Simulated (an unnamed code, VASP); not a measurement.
## Cs: VASP beside the unnamed code

Wanted: the spread between two codes on one cell, functional and k mesh. The cell comes out of the VASP series on this material, whose earlier steps may have relaxed, scaled or displaced it; both programs get it as it stands.

Calculated with the unnamed code; plane waves, with VASP 6.6.1 beside it; band structure at PBE.

**1. The structure**

The structure is cubic, space group Im-3m (No. 229). Conventional cell: a = 5.901 Å, b = 5.901 Å, c = 5.901 Å, α = 90.00°, β = 90.00°, γ = 90.00°.

**2. VASP: band structure, PBE**

The same path points are solved in both programs, so levels can be compared one by one.

Lines of VASP's logs that name or quote its potential files are left out.

INCAR

```
SYSTEM = Cs
PREC = Accurate
ENCUT = 400
EDIFF = 1E-06
NELM = 100
ISMEAR = -1
SIGMA = 0.05
LREAL = .FALSE.
ALGO = Normal
GGA = PE
NBANDS = 15
LORBIT = 11
LWAVE = .FALSE.
LCHARG = .FALSE.
KPAR = 2
```

POSCAR

```
Cs
1.0
   -2.9503482043      2.9503482043      2.9503482043
    2.9503482043     -2.9503482043      2.9503482043
    2.9503482043      2.9503482043     -2.9503482043
Cs
1
Direct
    0.0000000000      0.0000000000      0.0000000000
```

KPOINTS

```
Automatic mesh
0
Gamma
5 5 5
0 0 0
```

KPOINTS_OPT

```
Line mode
16
Line-mode
Reciprocal
  0.00000000   0.00000000   0.00000000 GAMMA
  0.50000000  -0.50000000   0.50000000 H

  0.50000000  -0.50000000   0.50000000 H
  0.00000000   0.00000000   0.50000000 N

  0.00000000   0.00000000   0.50000000 N
  0.00000000   0.00000000   0.00000000 GAMMA

  0.00000000   0.00000000   0.00000000 GAMMA
  0.25000000   0.25000000   0.25000000 P

  0.25000000   0.25000000   0.25000000 P
  0.50000000  -0.50000000   0.50000000 H

  0.25000000   0.25000000   0.25000000 P
  0.00000000   0.00000000   0.50000000 N
```

The projector-augmented-wave data sets are Cs_sv (PBE family, release 64).

On the command line:

```sh
$ mpirun -np 2 vasp_std
```

Numbers of over 12 decimals in the logs are rounded to 6 here.

The log of the run:

```text
[banner, memory and clock lines left out]
running    2 mpi-ranks, on    1 nodes
 distrk:  each k-point on    1 cores,    2 groups
 distr:  one band on    1 cores,    1 groups

 POSCAR found type information on POSCAR Cs
 POSCAR found :  1 types and       1 ions
 LDA part: xc-table for (Slater+PW92), standard interpolation
 POSCAR, INCAR and KPOINTS ok, starting setup
 FFT: planning ... GRIDC
 FFT: planning ... GRID_SOFT
 FFT: planning ... GRID
 WAVECAR not read
 entering main loop
       N       E                     dE             d eps       ncg     rms          rms(c)
DAV:   1     0.399475548603E+02    0.39948E+02   -0.24747E+03   300   0.342E+02
DAV:   2     0.281599101330E+01   -0.37132E+02   -0.35645E+02   398   0.760E+01
DAV:   3    -0.814902722475E+00   -0.36309E+01   -0.36236E+01   349   0.262E+01
DAV:   4    -0.850619576018E+00   -0.35717E-01   -0.35714E-01   384   0.306E+00
DAV:   5    -0.850782435912E+00   -0.16286E-03   -0.16286E-03   363   0.218E-01    0.142E-01
DAV:   6    -0.850548198552E+00    0.23424E-03   -0.13914E-03   405   0.135E-01    0.901E-02
DAV:   7    -0.851032839660E+00   -0.48464E-03   -0.25861E-03   335   0.190E-01    0.409E-02
DAV:   8    -0.851166061668E+00   -0.13322E-03   -0.12872E-04   370   0.481E-02    0.371E-03
DAV:   9    -0.851167273000E+00   -0.12113E-05   -0.23772E-06   363   0.605E-03    0.255E-03
DAV:  10    -0.851166404179E+00    0.86882E-06   -0.65265E-07   377   0.271E-03
   1 F= -.85116640E+00 E0= -.84499186E+00  d E =-.123491E-01
 Start KPOINTS_OPT (optional k-point list driver)
k-point batch [1-10\96]
       N       E                     dE             ncg
DAV:   1    -0.589461285242E+03   -0.14009E+04      300
DAV:   2    -0.101318840094E+04   -0.42373E+03      385
DAV:   3    -0.105103625849E+04   -0.37848E+02      391
DAV:   4    -0.105141676042E+04   -0.38050E+00      370
DAV:   5    -0.105141861313E+04   -0.18527E-02      384
DAV:   6    -0.105141862456E+04   -0.11432E-04      356
DAV:   7    -0.105141862464E+04   -0.77667E-07      304
[...]
k-point batch [91-96\96]
       N       E                     dE             ncg
DAV:   1     0.393626919855E+03   -0.14670E+04      180
DAV:   2     0.159742657680E+03   -0.23388E+03      229
DAV:   3     0.138898426722E+03   -0.20844E+02      222
DAV:   4     0.138705299903E+03   -0.19313E+00      229
DAV:   5     0.138704369747E+03   -0.93016E-03      250
DAV:   6     0.138704364164E+03   -0.55837E-05      215
DAV:   7     0.138704364121E+03   -0.42992E-07      236
```

Hardware: 2 MPI ranks of AMD EPYC 7R43 (Zen 3), shared host.

OUTCAR, selected parts (step 2):

```text
ion  position               nearest neighbor table
   1  0.000  0.000  0.000-

  LATTYP: Found a body centered cubic cell.
 ALAT       =     5.9006964086

 Subroutine GETGRP returns: Found 48 space group operations
 (whereof 48 operations were pure point group operations)

The static configuration has the point symmetry O_h .

 Found     10 irreducible k-points:

   k-points           NKPTS =     10   k-points in BZ     NKDIM =     10   number of bands    NBANDS=     15

   dimension x,y,z NGX =    36 NGY =   36 NGZ =   36
   dimension x,y,z NGXF=    72 NGYF=   72 NGZF=   72

   ENCUT  =  400.0 eV  29.40 Ry    5.42 a.u.   8.33  8.33  8.33*2*pi/ulx,y,z

   NELECT =       9.0000    total number of electrons

 k-points in reciprocal lattice and weights: Automatic mesh
   0.00000000  0.00000000  0.00000000       0.008
   0.20000000  0.00000000  0.00000000       0.096
   0.40000000  0.00000000  0.00000000       0.096
   0.20000000  0.20000000  0.00000000       0.192
   0.40000000  0.20000000  0.00000000       0.192
   0.20000000  0.20000000  0.20000000       0.064
  -0.20000000  0.20000000  0.20000000       0.048
  -0.40000000  0.40000000  0.20000000       0.192
  -0.40000000 -0.40000000  0.20000000       0.064
  -0.40000000  0.40000000  0.40000000       0.048

 average (electrostatic) potential at core
       1 -52.7867

 E-fermi :   0.8169

 k-point     1 :       0.0000    0.0000    0.0000
  band No.  band energies     occupation
      1     -23.0482      2.00000
      2      -9.7711      2.00000
      3      -9.7711      2.00000
      4      -9.7711      2.00000
      5      -1.0400      2.00000
      6       3.3122      0.00000
      7       3.3122      0.00000
      8       3.3122      0.00000
      9       4.2532      0.00000
     10       4.2532      0.00000
    ...

 k-point     2 :       0.2000    0.0000    0.0000
  band No.  band energies     occupation
      1     -23.0443      2.00000
      2      -9.8427      2.00000
      3      -9.7938      2.00000
      4      -9.7713      2.00000
      5      -0.5650      2.00000
      6       2.7664      0.00000
      7       2.8991      0.00000
      8       3.8094      0.00000
      9       4.0283      0.00000
     10       4.2202      0.00000
    ...

 k-point     3 :       0.4000    0.0000    0.0000
  band No.  band energies     occupation
      1     -23.0379      2.00000
      2      -9.9532      2.00000
      3      -9.8301      2.00000
      4      -9.7718      2.00000
      5       0.4736      1.99791
      6       1.9124      0.00000
      7       2.4436      0.00000
      8       4.2005      0.00000
      9       4.5382      0.00000
     10       5.1894      0.00000
    ...

  Total        0.1850451      0.1850451      0.1850451     -0.0000000      0.0000000      0.0000000
  in kB        2.8860795      2.8860795      2.8860795     -0.0000000      0.0000000      0.0000000
  external PRESSURE =       2.8860795 kB  Pullay stress =       0.0000000 kB

  energy-cutoff  :      400.00
  volume of cell :      102.73
      direct lattice vectors                 reciprocal lattice vectors
    -2.950348204  2.950348204  2.950348204     0.000000000  0.169471522  0.169471522
     2.950348204 -2.950348204  2.950348204     0.169471522  0.000000000  0.169471522
     2.950348204  2.950348204 -2.950348204     0.169471522  0.169471522  0.000000000

 POSITION                                       TOTAL-FORCE (eV/Angst)
 -----------------------------------------------------------------------------------
      0.00000      0.00000      0.00000        -0.000000     -0.000000      0.000000
 -----------------------------------------------------------------------------------
    total drift:                               -0.000000     -0.000000      0.000000

  FREE ENERGIE OF THE ION-ELECTRON SYSTEM (eV)
  ---------------------------------------------------
  free  energy   TOTEN  =        -0.8511664042 eV

  energy  without entropy=       -0.8388173100  energy(sigma->0) =       -0.84499186

 total charge
# of ion       s       p       d       tot
------------------------------------------
    1        1.866   4.677   0.012   6.555

[... 3 further parts left out ...]
```

The run ends at a pressure of 0.29 GPa.

**3. The unnamed code: band structure, PBE**

The unnamed code runs on its default PAW (the set named soft_2) files.

The same cell, functional, mesh and smearing now go to the unnamed code, which takes its cutoff from its data sets.

input.yaml

```yaml
crystal:
  lattice:
    - [-2.9503482043, 2.9503482043, 2.9503482043]
    - [2.9503482043, -2.9503482043, 2.9503482043]
    - [2.9503482043, 2.9503482043, -2.9503482043]
  atoms:
    - { symbol: Cs, position: [0.0, 0.0, 0.0] }
hamiltonian:
  xc: pbe
  pseudopotentials: { kind: paw }
kpoints:
  mp_grid: { grid: [5, 5, 5] }
  band_path:
    path:
      - [0.0, 0.0, 0.0]
      - [0.1, -0.1, 0.1]
      - [0.2, -0.2, 0.2]
      - [0.3, -0.3, 0.3]
      - [0.43333, -0.43333, 0.43333]
      - [0.5, -0.5, 0.5]
      - [0.4, -0.4, 0.5]
      - [0.3, -0.3, 0.5]
      - [0.16667, -0.16667, 0.5]
      - [0.06667, -0.06667, 0.5]
      - [0.0, 0.0, 0.5]
      - [0.0, 0.0, 0.36667]
      - [0.0, 0.0, 0.26667]
      - [0.0, 0.0, 0.16667]
      - [0.0, 0.0, 0.06667]
      - [0.01667, 0.01667, 0.01667]
      - [0.06667, 0.06667, 0.06667]
      - [0.11667, 0.11667, 0.11667]
      - [0.16667, 0.16667, 0.16667]
      - [0.23333, 0.23333, 0.23333]
      - [0.26667, 0.2, 0.26667]
      - [0.31667, 0.05, 0.31667]
      - [0.38333, -0.15, 0.38333]
      - [0.43333, -0.3, 0.43333]
      - [0.48333, -0.45, 0.48333]
      - [0.23333, 0.23333, 0.26667]
      - [0.16667, 0.16667, 0.33333]
      - [0.11667, 0.11667, 0.38333]
      - [0.06667, 0.06667, 0.43333]
      - [0.0, 0.0, 0.5]
    npoints: 1
scf:
  occupations: { method: fermi_dirac, width: 0.05 }
  n_extra_bands: 6
output:
  forces: true
  stress: true
  eigenvalues: true
```

On the command line:

```sh
$ dft run input.yaml --threads 2 --pin off --max-ram 4608MiB --backend cpu --events-out ev --progress --plain --runs-dir out
```

The log of the run:

```text
scf.n_extra_bands = 6 over 5 filled bands (N_el = 9.0): the run solves 11 bands
Engine: dft, aarch64-unknown-linux-gnu
Pseudopotentials: kind: paw
Pseudopotential: Cs, paw, valence charge 9, recommended cutoff 420 eV (normal), Cs.paw
Functional definition: PBE
  parameter kappa = 0.804
  parameter beta = 0.066725
  exchange = pbe_x(kappa = kappa, mu = beta*pi^2/3)
  correlation = pbe_c(beta = beta)
Crystal: 1 atoms, lattice volume = 102.726 Å³
Basis set: ecut = 420 eV, 1985 PW (Γ), exchange–correlation on 72×72×72 points (8 copies of the dense FFT grid, shifted against one another)
Bands: 11, of which v1, the nominal top of the filled ones, is band 5 counted from 1 (4 counted from 0)
Symmetry: 48 space group operations
Space group: Im-3m (ITA 229), of the structure as read, at distance tolerance 4.7e-5 Å
k-points: 10 of 125
Non-local potential: Cs, projectors of the file, l = 0: 3, l = 1: 2, l = 2: 2, l = 3: 2
PAW form: soft (Blöchl's): semilocal exchange-correlation on the pseudo side does not see the compensation charge
PAW one-centre angular grid: Cs, 194 points (default); XC on 64 Gauss nodes
Initial density: superposition of atomic densities (neutral atoms: chi_scale 0, normalization atom), corrected by the library's trained network
Initial wavefunctions: pseudopotential atomic-orbital guess
Functional: x = pbe(κ = 0.804, μ = 0.219515), c = pbe(β = 0.066725)
SCF iter   1: F=—  HF=-5670.764292 eV  |F-HF|=—  |Δ(HF+E_count)|=         —  Δρ=1.49e-4  dr2=1.55e-5  ethr=1.77e-3  ⟨swp⟩=6.3  Hψ=871  notcnv=0  defer=1
preconditioner: auto → none  [insulator: Δε(μ)=0.383 eV  Ē_g=3.642 eV  σ=0.050 eV  W_gap=0.69  n_scr=12 (ndim 8)  ℏωp=3.7 eV  f_vac=0.000  D(μ)=1.67/eV (n_scr^D=12)  ε∞_Penn≈2.0]
SCF iter   2: F=—  HF=-5670.764736 eV  |F-HF|=—  |Δ(HF+E_count)|=   4.44e-4  Δρ=8.91e-5  dr2=1.08e-5  ethr=1.72e-7  ⟨swp⟩=3.5  Hψ=291  notcnv=0  defer=1
SCF iter   3: F=—  HF=-5670.764740 eV  |F-HF|=—  |Δ(HF+E_count)|=   4.39e-6  Δρ=2.87e-5  dr2=1.84e-6  ethr=1.20e-7  ⟨swp⟩=2.0  Hψ=149  notcnv=0  defer=1
iter 4 did not close the SCF: its close was put off for the readings that it lacked (scf_convergence_deferred on its scf_iter line)
SCF iter   4: F=-5670.764740 eV  HF=-5670.764740 eV  |F-HF|=8.07e-8  |Δ(HF+E_count)|=   4.20e-7  Δρ=7.36e-6  dr2=9.82e-8  ethr=2.05e-8  ⟨swp⟩=2.0  Hψ=143  notcnv=0  defer=1
iter 5 did not close the SCF: its close was put off for the readings that it lacked (scf_convergence_deferred on its scf_iter line)
SCF iter   5: F=-5670.764740 eV  HF=-5670.764740 eV  |F-HF|=4.69e-9  |Δ(HF+E_count)|=   8.28e-8  Δρ=4.02e-6  dr2=3.61e-8  ethr=1.09e-9  ⟨swp⟩=2.1  Hψ=144  notcnv=0  defer=1
SCF iter   6: F=-5670.764740 eV  HF=-5670.764740 eV  |F-HF|=1.84e-10  |Δ(HF+E_count)|=   1.07e-8  Δρ=4.47e-7  dr2=2.60e-10  ethr=4.01e-10  ⟨swp⟩=5.3  Hψ=440  notcnv=0
SCF 1 converged in 6 iterations: F = -5670.764740 eV  dr2 = 2.60e-10
  greatest PAW one-centre occupation: 0.930 electrons in one spin orbital (limit 2), on the Cs atom at site 0 (counted from 0), in its partial waves of l = 0
NSCF: frozen V_eff on 30 k-points
SCF converged after 6 iterations
Free energy (F): -5670.764740 eV
Harris-Foulkes:  -5670.764740 eV  (|F-HF|=1.84e-10)
Internal energy: -5670.752388 eV  (E = F + TS)
E sigma→0 (E₀):  -5670.758564 eV
Entropy (-TS):   -0.012351 eV (-12.351 meV/atom)
Fermi energy:    2.803857 eV
--- Per-component energies (eV) ---
  E_band       = -87.157221
  E_kinetic    = 140.998019
  E_local      = -372.225874  (includes V_loc(G=0)·N_el)
  E_nonlocal   = 30.272428
  E_hartree    = 129.704743
  E_xc         = -173.043186
  E_vxc        = -124.767357  (∫ρ·V_xc dr)
  E_paw        = -5066.780854  (= ΣΔE_a)
  E_vpaw       = -20.844036  (= ΣTr[D̂ρ^β])
  E_aug_tail   = -0.000001  (compensation charges beyond the density's cutoff)
  E_ewald      = -359.677663
  E_smearing   = -0.012351  (= −TS)
  E_closure    = -0.000000  (closes the sum)
  Σ components = -5670.764740   (vs F -5670.764740, Δ=0.00e0)
--- Forces (eV/Å), atoms counted from 1 ---
  atom   1  Cs     0.00000000    -0.00000000     0.00000000
  max |Σ_I F_I| component: 6.37e-32 eV/Å
--- Stress (GPa, compression-positive) ---
        0.301365       0.000000      -0.000000
        0.000000       0.301365       0.000000
        0.000000       0.000000       0.301365
  P = ⅓ Tr σ = 0.3014 GPa (3.014 kbar)
--- Band table (eV; the first three rows and the last of 10) ---
  k-point 0: bands = [... 1 lower, -7.7819, -7.7819, -7.7819, 0.9473, 5.2982, 5.2982, 5.2982, 6.2397, ... 2 higher]
  k-point 1: bands = [... 1 lower, -7.8537, -7.8047, -7.7822, 1.4223, 4.7455, 4.8821, 5.7883, 6.0094, ... 2 higher]
  k-point 2: bands = [... 1 lower, -7.9642, -7.8410, -7.7827, 2.4612, 3.8963, 4.4294, 6.1866, 6.5056, ... 2 higher]
  k-point 9: bands = [... 1 lower, -7.9214, -7.9085, -7.9085, 3.2645, 3.4376, 5.5626, 5.6236, 5.6236, ... 2 higher]
```

Elapsed: 1.2 s, on 2 threads of Arm Neoverse V2, shared host; peak memory 0.29 GiB.

**4. Differences**

Known differences besides the PAW data sets themselves: the cutoff is 420 eV in the unnamed code and 400 eV in VASP; VASP leaves aspherical gradient terms in its spheres out (LASPH is not set), the unnamed code keeps them. Total energies have different zeros and are not compared.

Both answers:

```
      quantity  unnamed  VASP  difference
pressure (GPa)    0.30  0.29       +0.01
```

Levels from 3 eV below to 2 eV above the Fermi level differ by 2 meV r.m.s. and 13 meV at most; each VASP level is matched to the nearest of the unnamed code, which flatters the figure a little.

**5. Looking for the cause**

An all-electron run, which needs no data sets, serves as referee.

```
                              run  r.m.s. difference of levels near the Fermi level (meV)
                         as above                                                     2.4
The unnamed code's all-electron LAPW method                                                     2.4
```

The further unnamed-code run took 1.2 s on 2 threads of Arm Neoverse V2, shared host.

**6. What came out**

```yaml
r_m_s_difference_of_levels_near_the_fermi_level_band_structure_pbe: 2.4 meV
```

**Reading.** The r.m.s. difference of levels near the Fermi level is 2.4 meV (band structure, PBE), within the 80 meV picked in this series as the mark of a large difference. For band structure, PBE: no further run halves the r.m.s. difference of levels near the Fermi level; only the unnamed code's side was varied. The all-electron run, which needs no data set, lies 2.4 meV from VASP, against 2.4 for the unnamed code's PAW result. Differences of this kind measure data sets and numerical settings, not the functional's error against experiment.

[Lines on the potential files, build, host, timing and source positions are cut from VASP's logs without a mark.]

[Logs are printed without paths, hosts, clocks, repeated set-up lines and the standing remarks that a program may print on its own settings, such as how far it seeks lower states.]

[Hosts, paths, dates, database ids (printed as entryN), source tags and the programs' standing remarks are cut or masked in the printed files.]
